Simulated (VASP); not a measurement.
**A slab model of a few sheets of MnCl2**

How does a few sheets of MnCl2 behave as a surface?

Main program and level: VASP 6.6.1; r2SCAN, spin-polarised from a ferromagnetic start; plane waves and PAW (Cl, Mn).

### Step 1. Starting point

The cell holds 6 atoms: 4 Cl and 2 Mn. Its edges and angles: a = 3.686 Å, b = 3.686 Å, c = 23.735 Å, α = 90.0°, β = 90.0°, γ = 120.0°. It derives from MnCl2 (Scacchite). A few sheets cut from a layered arrangement of the crystal. Vacuum lies along c.

Structure file:

```
Cl Mn
1.0
     3.68600    0.00000    0.00000
    -1.84300    3.19217    0.00000
     0.00000    0.00000   23.73500
Cl Mn
4 2
Direct
  0.00000 0.00000 0.68401
  0.66667 0.33333 0.56134
  0.33333 0.66667 0.43866
  0.00000 0.00000 0.31599
  0.33333 0.66667 0.62267
  0.66667 0.33333 0.37733
```

### Step 2. Relaxing the slab

All atoms relax at the fixed cell.

Input file INCAR:

```
SYSTEM = MnCl2
PREC = Normal
ENCUT = 300
EDIFF = 1E-05
NELM = 120
ISMEAR = 0
SIGMA = 0.05
LREAL = .FALSE.
ALGO = Normal
METAGGA = R2SCAN
LASPH = .TRUE.
NBANDS = 35
ISPIN = 2
MAGMOM = 0 0 0 0 4 4
LMAXMIX = 4
LORBIT = 11
LWAVE = .FALSE.
LCHARG = .FALSE.
KPAR = 2
IBRION = 2
NSW = 40
ISIF = 2
EDIFFG = -0.03
POTIM = 0.4
MAXMIX = 40
IDIPOL = 3
LDIPOL = .TRUE.
DIPOL = 0.5 0.5 0.5
```

Input file POSCAR:

```
MnCl2
1.0
    3.6860000000      0.0000000000      0.0000000000
   -1.8430000000      3.1921696380      0.0000000000
    0.0000000000      0.0000000000     23.7350000000
Cl Mn
4 2
Direct
    0.0000000000      0.0000000000      0.6840109540
    0.6666666670      0.3333333330      0.5613369850
    0.3333333330      0.6666666670      0.4386630150
    0.0000000000      0.0000000000      0.3159890460
    0.3333333330      0.6666666670      0.6226739700
    0.6666666670      0.3333333330      0.3773260300
```

Input file KPOINTS:

```
Automatic mesh
0
Gamma
9 9 1
0 0 0
```

Potentials, in the order of the species: Cl and Mn (PBE family, release 64).

On the command line:

```console
$ mpirun -np 2 vasp_std
```

The program printed:

```text
[banner, memory and clock lines left out]
running    2 mpi-ranks, on    1 nodes
 distrk:  each k-point on    1 cores,    2 groups
 distr:  one band on    1 cores,    1 groups

 POSCAR found type information on POSCAR ClMn
 POSCAR found :  2 types and       6 ions
|                                                                             |
|               ----> ADVICE to this user running VASP <----                  |
|                                                                             |
|     You enforced a specific xc type in the INCAR file but a different       |
|     [... a line on the potential file left out ...]
|     I HOPE YOU KNOW WHAT YOU ARE DOING!                                     |
|                                                                             |

 LDA part: xc-table for (None), standard interpolation
 POSCAR, INCAR and KPOINTS ok, starting setup
 FFT: planning ... GRIDC
 FFT: planning ... GRID_SOFT
 FFT: planning ... GRID
 WAVECAR not read
 entering main loop
       N       E                     dE             d eps       ncg     rms          rms(c)
DAV:   1     0.280664383853E+03    0.28066E+03   -0.11671E+04  1680   0.649E+02
DAV:   2    -0.212368973151E+02   -0.30190E+03   -0.27883E+03  1901   0.214E+02
DAV:   3    -0.697532985973E+02   -0.48516E+02   -0.47249E+02  2320   0.925E+01
DAV:   4    -0.719576174490E+02   -0.22043E+01   -0.21949E+01  2253   0.289E+01
DAV:   5    -0.720290226872E+02   -0.71405E-01   -0.71313E-01  2365   0.391E+00    0.185E+01
DAV:   6    -0.630920569809E+02    0.89370E+01   -0.37332E+01  2614   0.548E+01    0.264E+01
DAV:   7    -0.632454412087E+02   -0.15338E+00   -0.16927E+00  2365   0.913E+00    0.196E+01
DAV:   8    -0.630687378726E+02    0.17670E+00   -0.29085E-01  2274   0.868E+00    0.123E+01
DAV:   9    -0.628835882489E+02    0.18515E+00   -0.43319E-01  2162   0.752E+00    0.196E+00
DAV:  10    -0.629552364715E+02   -0.71648E-01   -0.27577E-02  2185   0.152E+00    0.132E+00
DAV:  11    -0.630298751482E+02   -0.74639E-01   -0.17951E-02  1919   0.671E-01    0.102E+00
DAV:  12    -0.631730806137E+02   -0.14321E+00   -0.86074E-02  1859   0.108E+00    0.607E-01
DAV:  13    -0.631986180734E+02   -0.25537E-01   -0.86567E-03  2346   0.453E-01    0.534E-01
DAV:  14    -0.632139321177E+02   -0.15314E-01   -0.86112E-03  1902   0.489E-01    0.408E-01
DAV:  15    -0.632544714279E+02   -0.40539E-01   -0.26127E-02  1803   0.867E-01    0.169E-01
DAV:  16    -0.632615807124E+02   -0.71093E-02   -0.56704E-03  2152   0.402E-01    0.114E-01
DAV:  17    -0.632617345207E+02   -0.15381E-03   -0.42751E-04  2042   0.122E-01    0.531E-02
DAV:  18    -0.632618234340E+02   -0.88913E-04   -0.14003E-04  2051   0.669E-02    0.406E-02
DAV:  19    -0.632618248751E+02   -0.14411E-05   -0.24042E-05  1796   0.298E-02
   1 F= -.63261825E+02 E0= -.63261825E+02  d E =-.632618E+02  mag=     9.9989
 curvature:   0.00 expect dE= 0.000E+00 dE for cont linesearch  0.000E+00
 trial: gam= 0.00000 g(F)=  0.393E-01 g(S)=  0.000E+00 ort = 0.000E+00 (trialstep = 0.100E+01)
 search vector abs. value=  0.393E-01
 bond charge predicted
       N       E                     dE             d eps       ncg     rms          rms(c)
DAV:   1    -0.632772644898E+02   -0.15441E-01   -0.27945E+00  1767   0.623E+00    0.970E-01
DAV:   2    -0.632951495779E+02   -0.17885E-01   -0.14960E-01  2110   0.250E+00    0.778E-01
DAV:   3    -0.632964180155E+02   -0.12684E-02   -0.52227E-03  1784   0.415E-01    0.406E-01
DAV:   4    -0.632963342366E+02    0.83779E-04   -0.40188E-04  2000   0.134E-01    0.293E-01
DAV:   5    -0.632962315904E+02    0.10265E-03   -0.11030E-03  1895   0.156E-01    0.177E-01
DAV:   6    -0.632962370399E+02   -0.54495E-05   -0.27812E-04  1820   0.994E-02    0.512E-02
DAV:   7    -0.632962281750E+02    0.88649E-05   -0.45569E-05  1764   0.412E-02
   2 F= -.63296228E+02 E0= -.63296228E+02  d E =-.344033E-01  mag=     9.9998
[...]
3 F= -.63338062E+02 E0= -.63338062E+02  d E =-.762368E-01  mag=    10.0004
[...]
4 F= -.63338348E+02 E0= -.63338348E+02  d E =-.765226E-01  mag=    10.0002
[...]
5 F= -.63338333E+02 E0= -.63338333E+02  d E =-.765084E-01  mag=    10.0001
[...]
6 F= -.63339079E+02 E0= -.63339079E+02  d E =-.745785E-03  mag=     9.9973
 trial-energy change:   -0.000746  1 .order   -0.000624   -0.000969   -0.000280
 step:   1.8237(harm=  2.1721)  dis= 0.00606  next Energy=   -63.339105 (dE=-0.772E-03)
 bond charge predicted
       N       E                     dE             d eps       ncg     rms          rms(c)
DAV:   1    -0.633388770512E+02    0.19287E-03   -0.58841E-03  1753   0.286E-01    0.863E-02
DAV:   2    -0.633390919998E+02   -0.21495E-03   -0.11486E-04  1948   0.749E-02    0.124E-02
DAV:   3    -0.633390893606E+02    0.26392E-05   -0.25344E-05  1491   0.262E-02
   7 F= -.63339089E+02 E0= -.63339089E+02  d E =-.756066E-03  mag=     9.9975
 curvature:  -0.75 expect dE=-0.630E-04 dE for cont linesearch -0.882E-05
 trial: gam=-0.00133 g(F)=  0.835E-04 g(S)=  0.000E+00 ort = 0.858E-04 (trialstep = 0.160E+01)
 search vector abs. value=  0.833E-04
 reached required accuracy - stopping structural energy minimisation
```

Wall time 2.6 min (2 MPI ranks of Intel Xeon 6975P-C (Granite Rapids), shared host); peak memory 0.48 GiB; 5.2 min of CPU time.

The logs omit lines about the potential files and the build; timing stands in the text.

Parts of OUTCAR (step 2):

```text
ion  position               nearest neighbor table
   1  0.000  0.000  0.684-   5 2.58   5 2.58   5 2.58
   2  0.667  0.333  0.561-   5 2.58   5 2.58   5 2.58
   3  0.333  0.667  0.439-   6 2.58   6 2.58   6 2.58
   4  0.000  0.000  0.316-   6 2.58   6 2.58   6 2.58
   5  0.333  0.667  0.623-   1 2.58   1 2.58   1 2.58   2 2.58   2 2.58   2 2.58
   6  0.667  0.333  0.377-   4 2.58   4 2.58   4 2.58   3 2.58   3 2.58   3 2.58

  LATTYP: Found a hexagonal cell.
 ALAT       =     3.6860000000
 C/A-ratio  =     6.4392295171

 Subroutine GETGRP returns: Found 12 space group operations
 (whereof 12 operations were pure point group operations)

The static configuration has the point symmetry D_3d.

 Found     12 irreducible k-points:

   k-points           NKPTS =     12   k-points in BZ     NKDIM =     12   number of bands    NBANDS=     35

   dimension x,y,z NGX =    16 NGY =   16 NGZ =  108
   dimension x,y,z NGXF=    32 NGYF=   32 NGZF=  216

   ENCUT  =  300.0 eV  22.05 Ry    4.70 a.u.   5.21  5.21 33.52*2*pi/ulx,y,z

   NELECT =      42.0000    total number of electrons

 k-points in reciprocal lattice and weights: Automatic mesh
   0.00000000  0.00000000  0.00000000       0.012
   0.11111111 -0.00000000  0.00000000       0.074
   0.22222222  0.00000000  0.00000000       0.074
   0.33333333  0.00000000  0.00000000       0.074
   0.44444444  0.00000000  0.00000000       0.074
   0.11111111  0.11111111  0.00000000       0.074
   0.22222222  0.11111111  0.00000000       0.148
   0.33333333  0.11111111  0.00000000       0.148
   0.44444444  0.11111111  0.00000000       0.074
   0.22222222  0.22222222  0.00000000       0.074
   0.33333333  0.22222222  0.00000000       0.148
   0.33333333  0.33333333  0.00000000       0.025

 dipolmoment           0.000000      0.000000     -0.000000 electrons x Angstroem

 average (electrostatic) potential at core
       1-100.7989       2-100.8063       3-100.8063       4-100.7989       5 -56.5349
       6 -56.5349

 E-fermi :  -2.5588

 spin component 1
 k-point     1 :       0.0000    0.0000    0.0000
  band No.  band energies     occupation
    ...
     22      -4.5139      1.00000
     23      -2.8681      1.00000
     24      -2.8680      1.00000
     25      -2.8368      1.00000
     26      -2.8368      1.00000
     27       1.5772      0.00000
     28       2.1261      0.00000
     29       3.1677      0.00000
     30       3.2138      0.00000
     31       3.9772      0.00000
    ...

 k-point     2 :       0.1111   -0.0000    0.0000
  band No.  band energies     occupation
    ...
     22      -4.3182      1.00000
     23      -3.0978      1.00000
     24      -3.0650      1.00000
     25      -2.9236      1.00000
     26      -2.8842      1.00000
     27       2.0047      0.00000
     28       2.4676      0.00000
     29       3.6338      0.00000
     30       3.6824      0.00000
     31       4.1585      0.00000
    ...

 k-point     3 :       0.2222    0.0000    0.0000
  band No.  band energies     occupation
    ...
     22      -4.3156      1.00000
     23      -3.4410      1.00000
     24      -3.2506      1.00000
     25      -3.0046      1.00000
     26      -2.9515      1.00000
     27       2.8587      0.00000
     28       3.0612      0.00000
     29       4.0765      0.00000
     30       4.3281      0.00000
     31       4.7470      0.00000
    ...

 k-point     4 :       0.3333    0.0000    0.0000
  band No.  band energies     occupation
    ...
     22      -4.4616      1.00000
     23      -3.3621      1.00000
     24      -3.1340      1.00000
     25      -3.0129      1.00000
     26      -2.9475      1.00000
     27       2.9546      0.00000
     28       3.1601      0.00000
     29       3.9074      0.00000
     30       4.3603      0.00000
     31       5.5013      0.00000
    ...

 k-point     5 :       0.4444    0.0000    0.0000
  band No.  band energies     occupation
    ...
     22      -4.6429      1.00000
     23      -3.1744      1.00000
     24      -3.0019      1.00000
     25      -2.9884      1.00000
     26      -2.9154      1.00000
     27       2.6040      0.00000
     28       2.9660      0.00000
     29       3.8349      0.00000
     30       4.2462      0.00000
     31       5.7894      0.00000
    ...

 k-point     6 :       0.1111    0.1111    0.0000
  band No.  band energies     occupation
    ...
     22      -4.2983      1.00000
     23      -3.3131      1.00000
     24      -3.2082      1.00000
     25      -3.0679      1.00000
     26      -2.9965      1.00000
     27       2.6594      0.00000
     28       2.9589      0.00000
     29       4.3154      0.00000
     30       4.3315      0.00000
     31       4.5606      0.00000
    ...

  Total       -0.0052697     -0.0052697      0.0783642     -0.0000000      0.0000000      0.0000000
  in kB       -0.0302321     -0.0302321      0.4495707     -0.0000000      0.0000000      0.0000000
  external PRESSURE =       0.1297022 kB  Pullay stress =       0.0000000 kB

  energy-cutoff  :      300.00
  volume of cell :      279.27
      direct lattice vectors                 reciprocal lattice vectors
     3.686000000  0.000000000  0.000000000     0.271296799  0.156633280  0.000000000
    -1.843000000  3.192169638  0.000000000     0.000000000  0.313266560  0.000000000
     0.000000000  0.000000000 23.735000000     0.000000000  0.000000000  0.042131873

 POSITION                                       TOTAL-FORCE (eV/Angst)
 -----------------------------------------------------------------------------------
     -0.00000      0.00000     16.17082        -0.000000      0.000000      0.016956
      1.84300      1.06406     13.40432         0.000000      0.000000      0.020237
     -0.00000      2.12811     10.33068        -0.000000     -0.000000     -0.020237
      0.00000      0.00000      7.56418         0.000000      0.000000     -0.016956
     -0.00000      2.12811     14.78579         0.000000     -0.000000      0.019624
      1.84300      1.06406      8.94921        -0.000000      0.000000     -0.019624
 -----------------------------------------------------------------------------------
    total drift:                               -0.000000      0.000000     -0.000000

  FREE ENERGIE OF THE ION-ELECTRON SYSTEM (eV)
  ---------------------------------------------------
  free  energy   TOTEN  =       -63.3390893606 eV

  energy  without entropy=      -63.3390893606  energy(sigma->0) =      -63.33908936

 reached required accuracy - stopping structural energy minimisation

 vacuum level on the upper side and lower side of the slab         3.915         3.915

 total charge
# of ion       s       p       d       tot
------------------------------------------
    1        1.604   3.576   0.000   5.180
    2        1.605   3.575   0.000   5.180
    3        1.605   3.575   0.000   5.180
    4        1.604   3.576   0.000   5.180
    5        0.189   0.201   4.882   5.271
    6        0.189   0.201   4.882   5.271
--------------------------------------------------
tot          6.796  14.702   9.763  31.261

 magnetization (x)
# of ion       s       p       d       tot
------------------------------------------
    1        0.009   0.076   0.000   0.085
    2        0.010   0.076   0.000   0.086
    3        0.010   0.076   0.000   0.086
    4        0.009   0.076   0.000   0.085
    5        0.035   0.023   4.468   4.526
    6        0.035   0.023   4.468   4.526
--------------------------------------------------
tot          0.108   0.350   8.935   9.393

[... 6 further parts left out ...]
```

CONTCAR:

```
MnCl2
   1.00000000000000
     3.6859999999999999    0.0000000000000000    0.0000000000000000
    -1.8430000000000000    3.1921696380000002    0.0000000000000000
     0.0000000000000000    0.0000000000000000   23.7349999999999994
  Cl              Mn
     4     2
Direct
     0.0000000000000000    0.0000000000000000    0.6813070307286905
     0.6666666670000012    0.3333333329999988    0.5647491416283431
     0.3333333329999988    0.6666666670000012    0.4352508583716569
     0.0000000000000000    0.0000000000000000    0.3186929692713095
     0.3333333329999988    0.6666666670000012    0.6229530418784863
     0.6666666670000012    0.3333333329999988    0.3770469581215138
```

The magnetic state follows from one typed start and may not be the lowest. The gap is read on the k-mesh alone, so it is an upper bound where the band edges lie off the mesh. The PAW data sets were made with PBE, which is usual practice but a small mismatch for other functionals. The data set Mn keeps the semicore shell frozen, which is cheaper and a little less accurate. The run keeps the 12 symmetry operations of its start, so it cannot find a distortion of lower symmetry.

Step by step:

```
step  energy less that of the first step (eV)  largest force (eV/Å)
   1                                   0.0000                0.5665
   2                                  -0.0344                0.4197
   3                                  -0.0762                0.0915
   4                                  -0.0765                0.0882
   5                                  -0.0765                0.0861
   6                                  -0.0773                0.0314
   7                                  -0.0773                0.0202
```

The atoms that moved most (Å):

```
atom     dx     dy      dz  length
 Cl2  0.000  0.000   0.081   0.081
 Cl3  0.000  0.000  -0.081   0.081
 Cl4  0.000  0.000   0.064   0.064
 Cl1  0.000  0.000  -0.064   0.064
 Mn6  0.000  0.000  -0.007   0.007
 Mn5  0.000  0.000   0.007   0.007
```

Final coordinates:

```
Cl Mn
1.0
     3.68600    0.00000    0.00000
    -1.84300    3.19217    0.00000
     0.00000    0.00000   23.73500
Cl Mn
4 2
Direct
  0.00000 0.00000 0.68131
  0.66667 0.33333 0.56475
  0.33333 0.66667 0.43525
  0.00000 0.00000 0.31869
  0.33333 0.66667 0.62295
  0.66667 0.33333 0.37705
```

Numbers from this step:

| Property | Result |
| --- | --- |
| electronic cycles | 55 |
| electrons | 42 |
| free energy (TOTEN) | -63.3391 eV |
| Fermi energy | -2.559 eV |
| moment of the cell, from the last line of the log | 9.998 μB |
| labelled metallic, from the levels on this mesh | no |
| dipole moment | 0, 0, 0 e·Å |
| gap on the k-mesh | 2.869 eV |
| least direct gap on the k-mesh | 2.947 eV |

Spin moment in the PAW sphere by atom:

```csv
atom,spin moment in the PAW sphere (μB)
Cl1,0.09
Cl2,0.09
Cl3,0.09
Cl4,0.09
Mn5,4.53
Mn6,4.53
```

The run ended after 7 ionic steps, 0.077 eV below its first step, once the forces on the free atoms met EDIFFG = -0.03.

Only the dipole across the slab is computed (IDIPOL = 3); zeros along the plane are no results.

(Part 1 of 3 ends here.)

[Lines on the potential files, build, host, timing and source positions are cut from VASP's logs without a mark.]

[Logs are printed without paths, hosts, clocks, repeated set-up lines and the standing remarks that a program may print on its own settings, such as how far it seeks lower states.]

[Hosts, paths, dates, database ids (printed as entryN), source tags and the programs' standing remarks are cut or masked in the printed files.]

[In band tables of VASP the shares of atoms and orbitals are scaled to a sum of 1 inside the atoms' spheres.]

[Runs that stopped without an error message from VASP are left out.]
